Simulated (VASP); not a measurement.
# LaBPd3 (Pm-3m) in VASP: a series of runs

Runs on LaBPd3. Level: r2SCAN. Tasks: single point.

Everything below comes from runs of VASP 6.6.1. Logs are shortened: lines on timing, memory, paths and dates and some standing lists are left out, and cuts for length are marked.

**1. The cell of the first run**

Symmetry: Pm-3m, No. 221, cubic system. The conventional cell has a = 4.193 Å, b = 4.193 Å, c = 4.193 Å, α = 90.00°, β = 90.00°, γ = 90.00°. Within 3.9 Å of La (site symmetry m-3m) lie 12 Pd at 2.97 Å and 8 B at 3.63 Å. Within 2.8 Å of B (site symmetry m-3m) lie 6 Pd at 2.10 Å. Within 2.8 Å of Pd (site symmetry 4/mmm) lie 2 B at 2.10 Å.

**2. Single point, r2SCAN**

POSCAR reads:

```
LaBPd3
1.0
    4.1934605046      0.0000000000      0.0000000000
    0.0000000000      4.1934605046      0.0000000000
    0.0000000000      0.0000000000      4.1934605046
La B Pd
1 1 3
Direct
    0.0000000000      0.0000000000      0.0000000000
    0.5000000000      0.5000000000      0.5000000000
    0.0000000000      0.5000000000      0.5000000000
    0.5000000000      0.0000000000      0.5000000000
    0.5000000000      0.5000000000      0.0000000000
```

INCAR.step1 reads:

```
PREC = Accurate
ENCUT = 520
ISMEAR = -1
SIGMA = 0.1
LREAL = False
LASPH = True
NELM = 100
NBANDS = 30
GGA = PE
ALGO = Normal
EDIFF = 1E-4
LWAVE = True
LCHARG = False
```

INCAR.step2 reads:

```
PREC = Accurate
ENCUT = 520
EDIFF = 1E-6
ISMEAR = -1
SIGMA = 0.1
LREAL = False
LASPH = True
NELM = 100
ALGO = Normal
ISIF = 2
LWAVE = False
LCHARG = False
METAGGA = R2SCAN
LMIXTAU = True
NBANDS = 30
ISTART = 1
```

KPOINTS reads:

```
regular mesh
0
Gamma
  6 6 6
```

Potentials or basis: VASP PAW PBE potentials, release 64 (La, B, Pd).

Command:

```console
$ cat potpaw_PBE.64/La/POTCAR potpaw_PBE.64/B/POTCAR potpaw_PBE.64/Pd/POTCAR > POTCAR
$ cp INCAR.step1 INCAR
$ mpirun -np 1 vasp_std > vasp.out
$ cp INCAR.step2 INCAR
$ mpirun -np 1 vasp_std > vasp.out
```

OUTCAR:

```text
PREC = Accurate
   ENCUT = 520
   EDIFF = 1E-6
   ISMEAR = -1
   LREAL = False
   LASPH = True
   NELM = 100
   ISIF = 2
   METAGGA = R2SCAN
   ISTART = 1

 ion  position               nearest neighbor table
   1  0.000  0.000  0.000-   3 2.97   4 2.97   5 2.97   3 2.97   4 2.97   3 2.97   5 2.97   3 2.97
                             4 2.97   5 2.97   4 2.97   5 2.97
   2  0.500  0.500  0.500-   3 2.10   4 2.10   5 2.10   5 2.10   4 2.10   3 2.10
   3  0.000  0.500  0.500-   2 2.10   2 2.10   4 2.97   5 2.97   1 2.97   5 2.97   1 2.97   4 2.97
                             1 2.97   1 2.97   4 2.97   5 2.97   5 2.97   4 2.97
   4  0.500  0.000  0.500-   2 2.10   2 2.10   3 2.97   5 2.97   1 2.97   5 2.97   1 2.97   3 2.97
                             5 2.97   5 2.97   1 2.97   3 2.97   1 2.97   3 2.97
   5  0.500  0.500  0.000-   2 2.10   2 2.10   3 2.97   4 2.97   1 2.97   3 2.97   4 2.97   1 2.97
                             4 2.97   4 2.97   1 2.97   3 2.97   3 2.97   1 2.97

  LATTYP: Found a simple cubic cell.
 ALAT       =     4.1934605046

  Lattice vectors:

 A1 = (   4.1934605046,   0.0000000000,   0.0000000000)
 A2 = (   0.0000000000,   4.1934605046,   0.0000000000)
 A3 = (   0.0000000000,   0.0000000000,   4.1934605046)

Analysis of symmetry for initial positions (statically):
=====================================================================
 Subroutine PRICEL returns:
 Original cell was already a primitive cell.

 Routine SETGRP: Setting up the symmetry group for a
 simple cubic supercell.

 Subroutine GETGRP returns: Found 48 space group operations
 (whereof 48 operations were pure point group operations)
 out of a pool of 48 trial point group operations.

The static configuration has the point symmetry O_h .

Analysis of symmetry for dynamics (positions and initial velocities):
=====================================================================
 Subroutine PRICEL returns:
 Original cell was already a primitive cell.

 Routine SETGRP: Setting up the symmetry group for a
 simple cubic supercell.

 Subroutine GETGRP returns: Found 48 space group operations
 (whereof 48 operations were pure point group operations)
 out of a pool of 48 trial point group operations.

The dynamic configuration has the point symmetry O_h .

 Subroutine INISYM returns: Found 48 space group operations
 (whereof 48 operations are pure point group operations),
 and found     1 'primitive' translations

----------------------------------------------------------------------------------------

                                     Primitive cell

  volume of cell :      73.7425

  direct lattice vectors                    reciprocal lattice vectors
     4.193460505  0.000000000  0.000000000     0.238466536  0.000000000  0.000000000
     0.000000000  4.193460505  0.000000000     0.000000000  0.238466536  0.000000000
     0.000000000  0.000000000  4.193460505     0.000000000  0.000000000  0.238466536

  length of vectors
     4.193460505  4.193460505  4.193460505     0.238466536  0.238466536  0.238466536

  position of ions in fractional coordinates (direct lattice)
     0.000000000  0.000000000  0.000000000
     0.500000000  0.500000000  0.500000000
     0.000000000  0.500000000  0.500000000
     0.500000000  0.000000000  0.500000000
     0.500000000  0.500000000  0.000000000

  ion indices of the primitive-cell ions
   primitive index   ion index
                 1           1
                 2           2
                 3           3
                 4           4
                 5           5

----------------------------------------------------------------------------------------

 KPOINTS: regular mesh

Automatic generation of k-mesh.
 Grid dimensions read from file:
 generate k-points for:    6    6    6

 Generating k-lattice:

  Cartesian coordinates                     Fractional coordinates (reciprocal lattice)
     0.039744423  0.000000000  0.000000000     0.166666667  0.000000000  0.000000000
     0.000000000  0.039744423  0.000000000     0.000000000  0.166666667  0.000000000
     0.000000000  0.000000000  0.039744423     0.000000000  0.000000000  0.166666667

  Length of vectors
     0.039744423  0.039744423  0.039744423

  Shift w.r.t. Gamma in fractional coordinates (k-lattice)
     0.000000000  0.000000000  0.000000000

 Subroutine IBZKPT returns following result:
 ===========================================

 Found     20 irreducible k-points:

 Following reciprocal coordinates:
            Coordinates               Weight
  0.000000  0.000000  0.000000      1.000000
  0.166667  0.000000  0.000000      6.000000
  0.333333  0.000000  0.000000      6.000000
  0.500000  0.000000  0.000000      3.000000
  0.166667  0.166667  0.000000     12.000000
  0.333333  0.166667  0.000000     24.000000
[... 12 lines left out ...]
  0.500000  0.500000  0.333333      6.000000
  0.500000  0.500000  0.500000      1.000000
   k-points           NKPTS =     20   k-points in BZ     NKDIM =     20   number of bands    NBANDS=     30
   number of dos      NEDOS =    301   number of ions     NIONS =      5
   total plane-waves  NPLWV =  32768
   dimension x,y,z NGX =    32 NGY =   32 NGZ =   32
   dimension x,y,z NGXF=    64 NGYF=   64 NGZF=   64
   ions per type =               1   1   3
   NGX,Y,Z   is equivalent  to a cutoff of  12.69, 12.69, 12.69 a.u.
   NGXF,Y,Z  is equivalent  to a cutoff of  25.37, 25.37, 25.37 a.u.
 SYSTEM =  unknown system
   PREC   = accura    normal or accurate (medium, high low for compatibility)
   ISTART =      1    job   : 0-new  1-cont  2-samecut
   ICHARG =      0    charge: 1-file 2-atom 10-const
   ISPIN  =      1    spin polarized calculation?
   LNONCOLLINEAR =      F non collinear calculations
   LSORBIT =      F    spin-orbit coupling
   LASPH  =      T    aspherical Exc in radial PAW
   ENCUT  =  520.0 eV  38.22 Ry    6.18 a.u.   7.80  7.80  7.80*2*pi/ulx,y,z
   NELM   =    100;   NELMIN=  2; NELMDL=  0     # of ELM steps
   EDIFF  = 0.1E-05   stopping-criterion for ELM
   LREAL  =      F    real-space projection
   EDIFFG = 0.1E-04   stopping-criterion for IOM
   NSW    =      0    number of steps for IOM
   IBRION =     -1    ionic relax: 0-MD 1-quasi-New 2-CG
   NFREE  =      0    steps in history (QN), initial steepest desc. (CG)
   ISIF   =      2    stress and relaxation
   ISYM   =      2    0-nonsym 1-usesym 2-fastsym
   POTIM  = 0.5000    time-step for ionic-motion
   TEBEG  =    0.0;   TEEND  =   0.0 temperature during run
   PSTRESS=    0.0 pullay stress
   NELECT =      44.0000    total number of electrons
   NUPDOWN=      -1.0000    fix difference up-down
   EMIN   =  10.00;   EMAX   =-10.00  energy-range for DOS
   EFERMI =   0.00;   METHOD = LEGACY
   ISMEAR =    -1;   SIGMA  =   0.10  broadening in eV -4-tet -1-fermi 0-gaus
   EFERMI_NEDOS =   21; number of points for ismear=-14 and -15
   IALGO  =     38    algorithm
   IMIX   =      4    mixing-type and parameters
     AMIX     =   0.40;   BMIX     =  1.00
     AMIX_MAG =   1.60;   BMIX_MAG =  1.00
  volume/ion in A,a.u.               =      14.75        99.53
  Fermi-wavevector in a.u.,A,eV,Ry     =   1.378224  2.604466 25.844288  1.899502
  Thomas-Fermi vector in A             =   2.503305
   LORBIT       =      0    0 simple, 1 ext, 2 COOP (PROOUT), +10 PAW based schemes
   METAGGA = R2SCAN    functional components
   LHFCALC =     F    Hartree Fock is set to
   AEXX    =    0.0000 exact exchange contribution
   IVDW    =     0    specifies the selected vdW correction
   LEPSILON=     F    determine dielectric tensor
   LRPA    =     F    only Hartree local field effects (RPA)
 non-spin polarized calculation
  energy-cutoff  :      520.00
  volume of cell :       73.74
 maximum number of plane-waves:      2008
 NGX is ok and might be reduce to    32
   NGX = 15   NGY = 15   NGZ = 15

 number of electron      44.0000019 magnetization

 Free energy of the ion-electron system (eV)
  ---------------------------------------------------
  ext. energy  EPLUGINS =         0.00000000
  ---------------------------------------------------
  free energy    TOTEN  =      -108.08024070 eV

  energy without entropy =     -107.95519971  energy(sigma->0) =     -108.01772021

 E-fermi :  11.8442     XC(G=0): -13.5518

 val. band max:       11.8314483209   @ k =   0.3333   0.3333   0.3333
 cond. band min:      11.8807040209   @ k =   0.3333   0.1667   0.1667
 fundamental gap:      0.0492557000
 Fermi energy:        11.8441992037

 k-point     1 :       0.0000    0.0000    0.0000
  band No.  band energies     occupation
      1     -21.9616      2.00000
      2      -5.3067      2.00000
      3      -5.3067      2.00000
      4      -5.3067      2.00000
      5       0.2330      2.00000
      6       5.5451      2.00000
[... 22 lines left out ...]
     29      14.5308      0.00000
     30      14.7091      0.00000

 k-point     2 :       0.1667    0.0000    0.0000
  band No.  band energies     occupation
      1     -21.9535      2.00000
      2      -5.4480      2.00000
      3      -5.3203      2.00000
      4      -5.3203      2.00000
      5       0.4580      2.00000
      6       5.7358      2.00000
[... 22 lines left out ...]
     29      14.5737      0.00000
     30      14.7182      0.00000

 k-point     3 :       0.3333    0.0000    0.0000
  band No.  band energies     occupation
      1     -21.9371      2.00000
      2      -5.7114      2.00000
      3      -5.3471      2.00000
      4      -5.3471      2.00000
      5       0.9978      2.00000
      6       5.9606      2.00000
[... 22 lines left out ...]
     29      14.6627      0.00000
     30      14.7408      0.00000

 k-point     4 :       0.5000    0.0000    0.0000
  band No.  band energies     occupation
      1     -21.9289      2.00000
      2      -5.8350      2.00000
      3      -5.3604      2.00000
      4      -5.3604      2.00000
      5       1.3509      2.00000
      6       5.3669      2.00000
[... 484 lines left out ...]
     29      14.6148      0.00000
     30      14.6353      0.00000

 k-point    19 :       0.5000    0.5000    0.3333
  band No.  band energies     occupation
      1     -21.9033      2.00000
      2      -5.6007      2.00000
      3      -5.6007      2.00000
      4      -5.5252      2.00000
      5       3.1832      2.00000
      6       4.0096      2.00000
[... 22 lines left out ...]
     29      14.5725      0.00000
     30      14.6148      0.00000

 k-point    20 :       0.5000    0.5000    0.5000
  band No.  band energies     occupation
      1     -21.9015      2.00000
      2      -5.5657      2.00000
      3      -5.5657      2.00000
      4      -5.5657      2.00000
      5       3.8233      2.00000
      6       3.8233      2.00000
[... 22 lines left out ...]
     29      14.5516      0.00000
     30      14.5516      0.00000

------------------------ aborting loop because EDIFF is reached ----------------------------------------

  FORCE on cell =-STRESS in cart. coord.  units (eV):
  Direction    XX          YY          ZZ          XY          YZ          ZX
  --------------------------------------------------------------------------------------
  -------------------------------------------------------------------------------------
  Total       12.0252149     12.0252149     12.0252149      0.0000000     -0.0000000     -0.0000000
  in kB      261.2677209    261.2677209    261.2677209      0.0000000     -0.0000000     -0.0000000
  external PRESSURE =     261.2677209 kB  Pullay stress =       0.0000000 kB

 VOLUME and BASIS-vectors are now :
 -----------------------------------------------------------------------------
  energy-cutoff  :      520.00
  volume of cell :       73.74
      direct lattice vectors                 reciprocal lattice vectors
     4.193460505  0.000000000  0.000000000     0.238466536  0.000000000  0.000000000
     0.000000000  4.193460505  0.000000000     0.000000000  0.238466536  0.000000000
     0.000000000  0.000000000  4.193460505     0.000000000  0.000000000  0.238466536

 POSITION                                       TOTAL-FORCE (eV/Angst)
 -----------------------------------------------------------------------------------
      0.00000      0.00000      0.00000         0.000000      0.000000      0.000000
      2.09673      2.09673      2.09673         0.000000      0.000000      0.000000
      0.00000      2.09673      2.09673         0.000000      0.000000      0.000000
      2.09673      0.00000      2.09673         0.000000      0.000000      0.000000
      2.09673      2.09673      0.00000         0.000000      0.000000      0.000000
 -----------------------------------------------------------------------------------
    total drift:                                0.000000     -0.000000     -0.000000

  FREE ENERGIE OF THE ION-ELECTRON SYSTEM (eV)
  ---------------------------------------------------
  free  energy   TOTEN  =      -108.0802407003 eV

  energy  without entropy=     -107.9551997120  energy(sigma->0) =     -108.01772021
```

Wall time 2 min (1 thread of Intel Xeon 8481C, shared host); peak memory 0.22 GiB.

Results:

```yaml
Free_energy: -108.0802 eV
Pressure: 26.1 GPa
Band_gap_on_the_k_mesh: zero (bands 22 and 23 overlap by 1.93 eV)
```

Caveat: the cell stands under pressure; the PAW data sets were made with another functional, which shifts forces and pressure a little; spin-orbit coupling is left out, which moves the levels of the heavy elements.

**3. Single point, r2SCAN**

This run uses another cell than the first one, of 13.99 Å³/atom.

Edit POSCAR of step 2 so:

```diff
@@ -2,5 +2,5 @@
 1.0
-    4.1934605046      0.0000000000      0.0000000000
-    0.0000000000      4.1934605046      0.0000000000
-    0.0000000000      0.0000000000      4.1934605046
+    4.1205159166      0.0000000000      0.0000000000
+    0.0000000000      4.1205159166      0.0000000000
+    0.0000000000      0.0000000000      4.1205159166
 La B Pd
```

INCAR.step1 reads:

```
PREC     = Accurate       # precision mode
ENCUT    = 520            # plane-wave cutoff, eV
ISMEAR   = -1             # smearing method
SIGMA    = 0.1            # smearing width, eV
LREAL    = False          # projectors in reciprocal space
LASPH    = True           # aspherical terms in the spheres
NELM     = 60             # most SCF steps
NBANDS   = 30             # bands
GGA      = PE             # functional
ALGO     = Normal         # electronic algorithm
EDIFF    = 1E-4           # SCF threshold, eV
LWAVE    = True           # write WAVECAR
LCHARG   = False          # write CHGCAR
```

INCAR.step2 reads:

```
PREC     = Accurate       # precision mode
ENCUT    = 520            # plane-wave cutoff, eV
EDIFF    = 1E-6           # SCF threshold, eV
ISMEAR   = -1             # smearing method
SIGMA    = 0.1            # smearing width, eV
LREAL    = False          # projectors in reciprocal space
LASPH    = True           # aspherical terms in the spheres
NELM     = 60             # most SCF steps
ALGO     = Normal         # electronic algorithm
ISIF     = 2              # what is computed and relaxed
LWAVE    = False          # write WAVECAR
LCHARG   = False          # write CHGCAR
METAGGA  = R2SCAN         # meta-GGA
LMIXTAU  = True         
NBANDS   = 30             # bands
ISTART   = 1
```

KPOINTS is that of step 2.

Potentials or basis: VASP PAW PBE potentials, release 64 (La, B, Pd).

Command:

```console
$ cat potpaw_PBE.64/La/POTCAR potpaw_PBE.64/B/POTCAR potpaw_PBE.64/Pd/POTCAR > POTCAR
$ cp INCAR.step1 INCAR
$ mpirun -np 1 vasp_std > vasp.out
$ cp INCAR.step2 INCAR
$ mpirun -np 1 vasp_std > vasp.out
```

It took 97 s on 1 thread of Intel Xeon 8481C, shared host; peak memory 0.22 GiB.

Results (log left out):

```
Free energy            : -107.2973 eV
Pressure               : 40.7 GPa
Band gap on the k mesh : zero (bands 22 and 23 overlap by 2.12 eV)
```

Levels at points of the mesh, in eV from the Fermi level:
```csv
k point,band 18,band 19,band 20,band 21,band 22,band 23,band 24,band 25,band 26,band 27
"(0.00, 0.00, 0.00)",-2.20,-2.20,-2.20,-1.95,-1.95,-1.95,2.13,2.13,2.42,2.42
"(0.50, 0.00, 0.00)",-3.66,-3.31,-3.00,-2.20,0.05,0.05,1.61,2.31,2.73,2.73
"(0.50, 0.50, 0.00)",-3.82,-3.74,-3.53,-1.93,-0.18,-0.18,1.96,1.96,2.62,2.81
"(0.50, 0.50, 0.50)",-2.45,-2.45,-2.45,0.18,0.18,0.18,1.72,1.72,1.72,2.75
```

Caveat: the cell stands under pressure; the PAW data sets were made with another functional, which shifts forces and pressure a little; spin-orbit coupling is left out, which moves the levels of the heavy elements.

(Continued in part 2 of 3.)

The gap in the log of VASP goes by the Fermi energy; the results here count the filled bands.